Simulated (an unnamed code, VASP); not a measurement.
Given: the input of a run of the unnamed code on BaTaCuO5.

File input.yaml:

```yaml
crystal:
  lattice:
    - [3.8554109399, 0.0, 0.0]
    - [0.0, 3.8554109399, 0.0]
    - [0.0, 0.0, 9.29356329]
  atoms:
    - { symbol: Ta, position: [0.0, 0.0, 0.708395] }
    - { symbol: Ba, position: [0.5, 0.5, 0.029303] }
    - { symbol: Cu, position: [0.0, 0.0, 0.275306] }
    - { symbol: O, position: [0.0, 0.0, 0.912297] }
    - { symbol: O, position: [0.0, 0.5, 0.235675] }
    - { symbol: O, position: [0.5, 0.0, 0.235675] }
    - { symbol: O, position: [0.0, 0.5, 0.66361] }
    - { symbol: O, position: [0.5, 0.0, 0.66361] }
hamiltonian:
  xc: pbe
  pseudopotentials: { kind: paw }
kpoints:
  mp_grid: { grid: [7, 7, 3] }
scf:
  occupations: { method: fermi_dirac, width: 0.05 }
output:
  forces: true
  stress: true
  eigenvalues: true
```

Potentials or basis: unnamed-code PAW.

Run with:

```console
$ dft run input.yaml --threads 4 --pin off --max-ram 10240MiB --backend cpu --events-out ev --progress --plain --runs-dir out
```

**Question.** Set up the same calculation for VASP 6.6.1. Potentials there: VASP PAW PBE potentials, release 64 (Ta_pv, Ba_sv, Cu, O).

**Answer.** As run (the cutoff follows the program's own potentials):

Contents of INCAR:

```
SYSTEM = BaTaCuO5
  ALGO = Normal
  EDIFF = 1E-7
  ENCUT = 520
  GGA = PE
  ISIF = 2
  ISMEAR = -1
  LASPH = .TRUE.
  LCHARG = .FALSE.
  LREAL = .FALSE.
  LWAVE = .FALSE.
  NBANDS = 41
  NELM = 60
  PREC = Accurate
  SIGMA = 0.05
```

Contents of KPOINTS:

```
k-points
0
G
  7 7 3
  0 0 0
```

Contents of POSCAR:

```
BaTaCuO5
1.0
    3.8554109399      0.0000000000      0.0000000000
    0.0000000000      3.8554109399      0.0000000000
    0.0000000000      0.0000000000      9.2935632900
Ta Ba Cu O
1 1 1 5
Direct
    0.0000000000      0.0000000000      0.7083950000
    0.5000000000      0.5000000000      0.0293030000
    0.0000000000      0.0000000000      0.2753060000
    0.0000000000      0.0000000000      0.9122970000
    0.0000000000      0.5000000000      0.2356750000
    0.5000000000      0.0000000000      0.2356750000
    0.0000000000      0.5000000000      0.6636100000
    0.5000000000      0.0000000000      0.6636100000
```

Potentials or basis: VASP PAW PBE potentials, release 64 (Ta_pv, Ba_sv, Cu, O).

Command:

```console
$ cat potpaw_PBE.64/Ta_pv/POTCAR potpaw_PBE.64/Ba_sv/POTCAR potpaw_PBE.64/Cu/POTCAR potpaw_PBE.64/O/POTCAR > POTCAR
$ mpirun -np 1 vasp_std > vasp.out
```

Both were run:

|  | VASP | unnamed code | unnamed code less VASP |
| --- | --- | --- | --- |
| gap on the k mesh at the Fermi level (eV) | none | none | - |
| pressure (GPa) | -4.8 | -5.7 | -0.95 |
| largest component of the traceless stress (GPa) | 1.02 | 1.17 | +0.146 |
| rms of the force components (eV/Å) | 0.235 | 0.279 | +0.0437 |

Atom by atom the forces differ by 0.053 eV/Å (rms over components). A gap of «none» marks a metal or a gap that the smearing closes. The functional is the same, so the differences come from potentials, cutoffs and numerics. The two sets of potentials don't hold the same shells in valence.

Caveats: the run has no spin polarisation; semilocal functionals often make such compounds metallic where correlation or magnetic order opens a gap, which also shifts bond lengths; the pressure holds a Pulay correction of +0.5 GPa for the finite cutoff (unnamed code). The runs have no spin-orbit coupling, so splittings on Ba, Ta are missing.

Cost of the runs:

- unnamed code: 4.3 s of wall time on 4 threads of an Arm Neoverse V1, started by `dft run input.yaml --threads 4 --pin off --max-ram 10240MiB --backend cpu --events-out ev --progress --plain --runs-dir out`.

Each run was timed once on a host shared with other jobs, which can slow it. A time includes anything else that the run computed. The unnamed code was a development build. These times show the scale of the cost.
